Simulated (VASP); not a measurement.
# VASP on KNi: levels and jobs varied, part 3 of 3

Aim: see what KNi gives as the level of theory, the job and the settings change. The cell is invented: other elements were put on sites of a known structure type. It may not be a known or stable phase. Left out of this account: 2 further runs (self-consistent run: it ended without a result to show; density of states: its dispersion library returned no energy).

VASP 6.6.1, plane waves and PAW; the level of theory is named at each step.

So far, pressure (GPa): step 2 (relaxation of the start cell) 0.0150; step 3 (second relaxation) -0.0120; step 4 (reference run) -0.0463.

### 5. Self-consistent run (vdW-DF-cx, cell strained, through ASE)

This step: vdW-DF-cx, spin-polarised from a ferromagnetic start (one magnetic atom a cell); plane waves and PAW (K_sv_GW, Ni_sv_GW); invented cell (VASP 6.6.1).

A single point gives energy, forces and stress at these settings. vdW-DF-cx takes its exchange from the same plasmon model as its correlation. LUSE_VDW switches on a nonlocal correlation term for dispersion.

run.py reads:

```python
import numpy as np
from ase.calculators.vasp import Vasp
from ase import Atoms
from ase.dft.bandgap import bandgap

atoms = Atoms(['K', 'Ni'],
              cell=[[-0.023677, 3.847494, 3.871431], [3.85568, 0.038214, 3.80954], [3.866451, 3.796374, 0.027443]],
              scaled_positions=[[0.75, 0.75, 0.75], [0.0, 0.0, 0.0]],
              pbc=True)

calc = Vasp(
    pp='PBE',
    prec='Accurate',
    encut=510,
    ediff=1e-06,
    nelm=100,
    ismear=1,
    sigma=0.1,
    lreal=False,
    algo='Normal',
    gga='CX',
    aggac=0.0,
    luse_vdw=True,
    lasph=True,
    ispin=2,
    lmaxmix=4,
    lorbit=11,
    lwave=False,
    lcharg=False,
    isif=2,
    pp_version='64',
    setups={'K': '_sv_GW', 'Ni': '_sv_GW'},
    kpts=(6, 6, 6),
    gamma=True,
    txt='vasp.out',
    magmom=[0.0, 1.0],
)
atoms.calc = calc

print("energy (eV):", round(atoms.get_potential_energy(), 6))
print("Fermi level (eV):", round(calc.get_fermi_level(), 4))
print("forces (eV/A):")
print(np.round(atoms.get_forces(), 4))
print("stress (GPa, Voigt, tension positive):", np.round(atoms.get_stress() * 160.21766, 3))
print("magnetic moment (muB):", round(atoms.get_magnetic_moment(), 3))
gap, p1, p2 = bandgap(calc, direct=False)
print("gap on the mesh (eV):", round(gap, 4))
```

Potentials, in the order of the species: K_sv_GW and Ni_sv_GW (PBE family, release 64).

Launch:

```console
> export ASE_VASP_COMMAND="mpirun -np 1 vasp_std"
> python run.py
```

Output:

```text
energy (eV): -0.538743
Fermi level (eV): -0.8654
forces (eV/A):
[[-0.0174 -0.0064 -0.0245]
 [ 0.0174  0.0064  0.0245]]
stress (GPa, Voigt, tension positive): [-25.65  -27.146 -27.101   0.706  -0.802  -0.787]
magnetic moment (muB): 1.144
gap on the mesh (eV): 0.0
```

Run time: 11 min. Hardware: 1 MPI rank of AMD EPYC 7R43, shared host; peak memory 0.92 GiB.

ASE turned this into the INCAR:

```
AGGAC = 0.000000
ENCUT = 510.000000
SIGMA = 0.100000
EDIFF = 1.00e-06
ALGO = Normal
GGA = CX
PREC = Accurate
ISIF = 2
ISMEAR = 1
ISPIN = 2
LMAXMIX = 4
LORBIT = 11
NELM = 100
MAGMOM = 1*0.0000 1*1.0000
LASPH = .TRUE.
LCHARG = .FALSE.
LUSE_VDW = .TRUE.
LWAVE = .FALSE.
LREAL = .FALSE.
```

The KPOINTS that ASE wrote:

```
KPOINTS created by Atomic Simulation Environment
0
Gamma
6 6 6
0 0 0
```

VASP's own log, vasp.out:

```text
[banner, memory and clock lines left out]
running    1 mpi-ranks, on    1 nodes
[...]
|                                                                             |
|               ----> ADVICE to this user running VASP <----                  |
|                                                                             |
|     You have switched on vdW-DFT.                                           |
|     This routine was written and supplied by Jiri Klimes. We recommend      |
|     that you carefully read and cite the following publications:            |
|       J. Klimes, D.R. Bowler, A. Michelides                                 |
|          J. Phys.: Cond Matt. 22 022201 (2010)                              |
|       J. Klimes, D.R. Bowler, A. Michelides                                 |
|          Phys. Rev. B. 83, 195131 (2011)                                    |
|     and references therein.                                                 |
|                                                                             |

|                                                                             |
|               ----> ADVICE to this user running VASP <----                  |
|                                                                             |
|     You enforced a specific xc type in the INCAR file but a different       |
|     [... a line on the potential file left out ...]
|     I HOPE YOU KNOW WHAT YOU ARE DOING!                                     |
|                                                                             |

 LDA part: xc-table for (Slater+PW92), standard interpolation
 POSCAR, INCAR and KPOINTS ok, starting setup
[...]
entering main loop
       N       E                     dE             d eps       ncg     rms          rms(c)
DAV:   1     0.295918197100E+03    0.29592E+03   -0.13807E+04 12438   0.203E+03
DAV:   2     0.352345101378E+02   -0.26068E+03   -0.25520E+03 13712   0.806E+02
DAV:   3    -0.160435110050E+00   -0.35395E+02   -0.34656E+02 14388   0.306E+02
DAV:   4    -0.246168240261E+01   -0.23012E+01   -0.22227E+01 14776   0.683E+01
[...]
DAV:  12    -0.514759969775E+00    0.34898E-02   -0.12752E-01 11918   0.983E+00    0.255E+00
DAV:  13    -0.524295313840E+00   -0.95353E-02   -0.22282E-02 10402   0.208E+00    0.235E+00
DAV:  14    -0.546729951320E+00   -0.22435E-01   -0.83640E-02 13254   0.504E+00    0.194E+00
 hard stop encountered!  aborting job ...
|                                                                             |
|           W    W    AA    RRRRR   N    N  II  N    N   GGGG   !!!           |
|           W    W   A  A   R    R  NN   N  II  NN   N  G    G  !!!           |
|           W    W  A    A  R    R  N N  N  II  N N  N  G       !!!           |
|           W WW W  AAAAAA  RRRRR   N  N N  II  N  N N  G  GGG   !            |
|           WW  WW  A    A  R   R   N   NN  II  N   NN  G    G                |
|           W    W  A    A  R    R  N    N  II  N    N   GGGG   !!!           |
|                                                                             |
|     The electronic self-consistency was not achieved in the given           |
|     number of steps (NELM). The forces and other quantities evaluated       |
|     might not be reliable so examine the results carefully. If you find     |
|     spurious results, we suggest increasing NELM, if you were close to      |
|     convergence or switching to a different ALGO or adjusting the           |
|     density mixing parameters otherwise.                                    |
|                                                                             |

 soft stop encountered!  aborting job ...
   1 F= -.54672995E+00 E0= -.53874334E+00  d E =-.239598E-01  mag=     1.0624
 deleting file STOPCAR
```

The run was stopped at its time limit, by a STOPCAR file.

More ranks or a longer limit would be the way on.

### 6. Band structure (vdW-DF, cell strained), changed input

This step: vdW-DF, spin-polarised from a ferromagnetic start (one magnetic atom a cell); plane waves and PAW (K_sv, Ni); invented cell (VASP 6.6.1).

This run is made with a changed input; what comes of it follows.

INCAR reads:

```
SYSTEM = KNi
PREC = Accurate
ENCUT = 400
EDIFF = 1E-06
NELM = 92
ISMEAR = -1
SIGMA = 0.1
LREAL = .FALSE.
ALGO = Normal
GGA = RE
AGGAC = 0
LUSE_VDW = .TRUE.
LASPH = .TRUE.
ISPIN = 2
MAGMOM = 0 1
LMAXMIX = 4
LORBIT = 11
LWAVE = .FALSE.
LCHARG = .FALSE.
IMIX = 1
AMIX = 3
BMIX = 1E-04
```

POSCAR reads:

```
KNi
1.0
    0.0140990000      3.8088490000      3.8379040000
    3.8414980000      0.0020790000      3.8499230000
    3.8485100000      3.8278810000     -0.0049340000
K Ni
1 1
Direct
    0.7500000000      0.7500000000      0.7500000000
    0.0000000000      0.0000000000      0.0000000000
```

KPOINTS reads:

```
Automatic mesh
0
Gamma
6 6 6
0 0 0
```

KPOINTS_OPT reads:

```
Line mode
16
Line-mode
Reciprocal
  0.00000000  -0.50000000   0.00000000 X
  0.00000000   0.00000000   0.00000000 GAMMA

  0.00000000   0.00000000   0.00000000 GAMMA
  0.00000000   0.00000000  -0.50000000 Y

  0.00000000  -0.50000000  -0.50000000 L
  0.00000000   0.00000000   0.00000000 GAMMA

  0.00000000   0.00000000   0.00000000 GAMMA
  0.50000000   0.50000000   0.50000000 Z

  0.50000000   0.00000000   0.50000000 N
  0.00000000   0.00000000   0.00000000 GAMMA

  0.00000000   0.00000000   0.00000000 GAMMA
  0.50000000   0.50000000   0.00000000 M

  0.50000000   0.00000000   0.00000000 R
  0.00000000   0.00000000   0.00000000 GAMMA
```

The projector-augmented-wave data sets are K_sv and Ni (PBE family, release 64).

Launch:

```console
> mpirun -np 1 vasp_std
```

Output:

```text
[banner, memory and clock lines left out]
running    1 mpi-ranks, on    1 nodes
[...]
[... a notice as in an earlier step ...]

 [... a notice as in an earlier step ...]

 LDA part: xc-table for (Slater+PW92), standard interpolation
 POSCAR, INCAR and KPOINTS ok, starting setup
[...]
entering main loop
       N       E                     dE             d eps       ncg     rms          rms(c)
DAV:   1     0.107295563066E+03    0.10730E+03   -0.68250E+03  6272   0.923E+02
DAV:   2     0.791181336509E+01   -0.99384E+02   -0.93472E+02  6428   0.257E+02
DAV:   3     0.157365599049E+01   -0.63382E+01   -0.62731E+01 11180   0.602E+01
DAV:   4     0.130495702330E+01   -0.26870E+00   -0.26835E+00  8458   0.805E+00
DAV:   5     0.129907233109E+01   -0.58847E-02   -0.58841E-02 10370   0.131E+00    0.378E+00
DAV:   6     0.124970965530E+01   -0.49363E-01   -0.56012E+00  7748   0.265E+01    0.136E+01
DAV:   7     0.101250137763E+02    0.88753E+01   -0.23903E+02  7046   0.106E+02    0.805E+01
DAV:   8    -0.990896165439E+03   -0.10010E+04   -0.14208E+04 11260   0.114E+03    0.106E+03
|                                                                             |
|     EEEEEEE  RRRRRR   RRRRRR   OOOOOOO  RRRRRR      ###     ###     ###     |
|     E        R     R  R     R  O     O  R     R     ###     ###     ###     |
|     E        R     R  R     R  O     O  R     R     ###     ###     ###     |
|     EEEEE    RRRRRR   RRRRRR   O     O  RRRRRR       #       #       #      |
|     E        R   R    R   R    O     O  R   R                               |
|     E        R    R   R    R   O     O  R    R      ###     ###     ###     |
|     EEEEEEE  R     R  R     R  OOOOOOO  R     R     ###     ###     ###     |
|                                                                             |
|     ERROR FEXCF: supplied exchange-correlation table                        |
|      is too small, maximal index : 4441                                     |
|                                                                             |
|       ---->  I REFUSE TO CONTINUE WITH THIS SICK JOB ... BYE!!! <----       |
|                                                                             |

1
```

The job ended after 3.6 min (1 MPI rank).

The run ended with an error.

VASP's message: “ERROR FEXCF: supplied exchange-correlation table is too small, maximal index : 4441”. No number of this run is used.

The fault in the input: mixing far too strong (IMIX = 1, AMIX = 3.0 and BMIX = 0.0001). Lower AMIX to 0.4 or under and return to the default mixer.

### 7. Self-consistent run (PBE, through ASE)

This step: PBE, spin-polarised from a ferromagnetic start (one magnetic atom a cell); plane waves and PAW (K_sv, Ni); invented cell (VASP 6.6.1).

A single point gives energy, forces and stress at these settings.

run.py reads:

```python
import numpy as np
from ase.calculators.vasp import Vasp
from ase.io import read
from ase.dft.bandgap import bandgap

atoms = read('KNi.xyz')

calc = Vasp(
    xc='pbe',
    pp='PBE',
    prec='Accurate',
    encut=400,
    ediff=1e-06,
    nelm=100,
    ismear=0,
    sigma=0.05,
    lreal=False,
    algo='Normal',
    ispin=2,
    lmaxmix=4,
    lorbit=11,
    lwave=False,
    lcharg=False,
    isif=2,
    pp_version='64',
    setups={'K': '_sv', 'Ni': ''},
    kpts=(6, 6, 6),
    gamma=True,
    txt='vasp.out',
    magmom=[0.0, 1.0],
)
atoms.calc = calc

print("energy (eV):", round(atoms.get_potential_energy(), 6))
print("Fermi level (eV):", round(calc.get_fermi_level(), 4))
print("forces (eV/A):")
print(np.round(atoms.get_forces(), 4))
print("stress (GPa, Voigt, tension positive):", np.round(atoms.get_stress() * 160.21766, 3))
print("magnetic moment (muB):", round(atoms.get_magnetic_moment(), 3))
gap, p1, p2 = bandgap(calc, direct=False)
print("gap on the mesh (eV):", round(gap, 4))
```

KNi.xyz reads:

```xyz
2
Lattice="0.0000000000 3.8338504416 3.8338504416 3.8338504416 0.0000000000 3.8338504416 3.8338504416 3.8338504416 0.0000000000" Properties=species:S:1:pos:R:3 pbc="T T T"
K      5.7507756624      5.7507756624      5.7507756624
Ni     0.0000000000      0.0000000000      0.0000000000
```

Launch:

```console
> export ASE_VASP_COMMAND="mpirun -np 1 vasp_std"
> python run.py
```

Output:

```text
energy (eV): -3.757096
Fermi level (eV): -0.7906
forces (eV/A):
[[-0. -0. -0.]
 [ 0.  0.  0.]]
stress (GPa, Voigt, tension positive): [ 0.018  0.018  0.018  0.    -0.     0.   ]
magnetic moment (muB): 1.0
gap on the mesh (eV): 0.0
```

It took 60 s on 1 MPI rank; peak memory 0.21 GiB.

The INCAR that ASE wrote:

```
ENCUT = 400.000000
SIGMA = 0.050000
EDIFF = 1.00e-06
ALGO = Normal
GGA = PE
PREC = Accurate
ISIF = 2
ISMEAR = 0
ISPIN = 2
LMAXMIX = 4
LORBIT = 11
NELM = 100
MAGMOM = 1*0.0000 1*1.0000
LCHARG = .FALSE.
LWAVE = .FALSE.
LREAL = .FALSE.
```

ASE turned this into the KPOINTS:

```
KPOINTS created by Atomic Simulation Environment
0
Gamma
6 6 6
0 0 0
```

vasp.out:

```text
[... set-up lines as in an earlier step ...]
 entering main loop
       N       E                     dE             d eps       ncg     rms          rms(c)
DAV:   1     0.103224905587E+03    0.10322E+03   -0.68494E+03   896   0.925E+02
DAV:   2     0.289908471574E+01   -0.10033E+03   -0.94169E+02   908   0.256E+02
DAV:   3    -0.340066480694E+01   -0.62997E+01   -0.62326E+01  1582   0.591E+01
DAV:   4    -0.371008794258E+01   -0.30942E+00   -0.30878E+00  1238   0.842E+00
DAV:   5    -0.371591559225E+01   -0.58276E-02   -0.58270E-02  1446   0.131E+00    0.385E+00
DAV:   6    -0.369867591875E+01    0.17240E-01   -0.47071E-01   956   0.812E+00    0.201E+00
DAV:   7    -0.370034112261E+01   -0.16652E-02   -0.24318E-01   988   0.473E+00    0.250E+00
DAV:   8    -0.375502720766E+01   -0.54686E-01   -0.47020E-02  1098   0.271E+00    0.157E+00
DAV:   9    -0.375075835372E+01    0.42689E-02   -0.23096E-02   974   0.179E+00    0.756E-01
DAV:  10    -0.376664042715E+01   -0.15882E-01   -0.86705E-03  1022   0.931E-01    0.163E-01
DAV:  11    -0.376744808497E+01   -0.80766E-03   -0.66533E-04  1126   0.212E-01    0.831E-02
DAV:  12    -0.376805834009E+01   -0.61026E-03   -0.61261E-04   944   0.123E-01    0.415E-02
DAV:  13    -0.376819269092E+01   -0.13435E-03   -0.22449E-04   998   0.967E-02    0.343E-02
DAV:  14    -0.376829815695E+01   -0.10547E-03   -0.50139E-05  1046   0.552E-02    0.139E-02
DAV:  15    -0.376830949395E+01   -0.11337E-04   -0.22789E-05   986   0.376E-02    0.901E-03
DAV:  16    -0.376831360836E+01   -0.41144E-05   -0.20679E-06  1120   0.104E-02    0.605E-03
DAV:  17    -0.376831631130E+01   -0.27029E-05   -0.10593E-06   920   0.105E-02    0.729E-04
DAV:  18    -0.376831636909E+01   -0.57795E-07   -0.66140E-08   700   0.220E-03
   1 F= -.37683164E+01 E0= -.37570963E+01  d E =-.224402E-01  mag=     1.0000
```

From OUTCAR (step 7):

```text
   NELECT =      19.0000    total number of electrons

 E-fermi :  -0.7906

 spin component 1
 k-point     1 :       0.0000    0.0000    0.0000
  band No.  band energies     occupation
    ...
      6      -2.2573      1.00000
      7      -2.2573      1.00000
      8      -1.7638      1.00000
      9      -1.7638      1.00000
     10      -1.7638      1.00000
     11       2.7202      0.00000
     12       2.7202      0.00000
     13       2.7202      0.00000
     14       4.3470      0.00000

 k-point     2 :       0.1667    0.0000    0.0000
  band No.  band energies     occupation
    ...
      6      -2.2568      1.00000
      7      -2.2568      1.00000
      8      -1.7674      1.00000
      9      -1.7611      1.00000
     10      -1.7611      1.00000
     11       1.8990      0.00000
     12       2.7479      0.00000
     13       2.7479      0.00000
     14       5.0367      0.00000

  Total       -0.0129150     -0.0129150     -0.0129150     -0.0000000      0.0000000      0.0000000
  in kB       -0.1835982     -0.1835982     -0.1835982     -0.0000000      0.0000000      0.0000000
  external PRESSURE =      -0.1835982 kB  Pullay stress =       0.0000000 kB

  FREE ENERGIE OF THE ION-ELECTRON SYSTEM (eV)
  ---------------------------------------------------
  free  energy   TOTEN  =        -3.7683163691 eV

  energy  without entropy=       -3.7458761664  energy(sigma->0) =       -3.75709627

 magnetization (x)
# of ion       s       p       d       tot
------------------------------------------
    1       -0.001  -0.001  -0.002  -0.004
    2        0.013  -0.001   0.995   1.008
--------------------------------------------------
tot          0.011  -0.001   0.993   1.003

[... 8 parts as in an earlier step ...]

[... 15 further parts left out ...]
```

Numbers from this step:

```yaml
free_energy_toten: -3.768 eV
energy_at_zero_smearing: -3.757 eV
fermi_energy: -0.7906 eV
pressure: -0.01836 GPa
```

The pressure is -0.02 GPa and the largest force 0.000 eV/Å.

### 8. Summary of results

| Item | Value |
| --- | --- |
| relaxed volume (PBE, 6×6×6 mesh, ferromagnetic start) | 56.35 Å³/atom |
| relaxed conventional cell a, b, c (PBE, 6×6×6 mesh, ferromagnetic start) | 7.668, 7.668, 7.668 Å |
| space group after relaxing, within 0.02 Å (held by the run) (PBE, 6×6×6 mesh, ferromagnetic start) | F-43m (No. 216) |
| pressure (PBE, 6×6×6 mesh, ferromagnetic start) | -0.0463 GPa |
| moment of the cell (PBE, 6×6×6 mesh, ferromagnetic start) | 1 μB |
| largest site moment (PBE, 6×6×6 mesh, ferromagnetic start) | 1.00 μB on Ni2 |

**Reading.** Not obtained: self-consistent run (vdW-DF-cx, cell strained, through ASE), because the run hit its time limit. Relaxation of the start cell: The cell grew by 75.3 % in volume. Relaxation of the start cell: Of the spin moment in the PAW sphere by atom, the largest in size is -0.0330 μB, on Ni2. Second relaxation: The cell grew by 6.0 % in volume. Second relaxation: Of the spin moment in the PAW sphere by atom, the largest in size is 1.00 μB, on Ni2. The k-sampling is coarse for a metal, so the Fermi level, moments, pressures and the shape of the cell carry errors. Only the typed magnetic starts were tried, so the magnetic ground state may differ and with it the other results. No search among competing phases was made. All values are for a static lattice at zero temperature.

[Lines on the potential files, build, host, timing and source positions are cut from VASP's logs without a mark.]

[Logs are printed without paths, hosts, clocks, repeated set-up lines and the standing remarks that a program may print on its own settings, such as how far it seeks lower states.]

[Hosts, paths, dates, database ids (printed as entryN), source tags and the programs' standing remarks are cut or masked in the printed files.]

[A measured line is paired with the nearest computed mode of its activity, which favours agreement.]

[In band tables of VASP the shares of atoms and orbitals are scaled to a sum of 1 inside the atoms' spheres.]
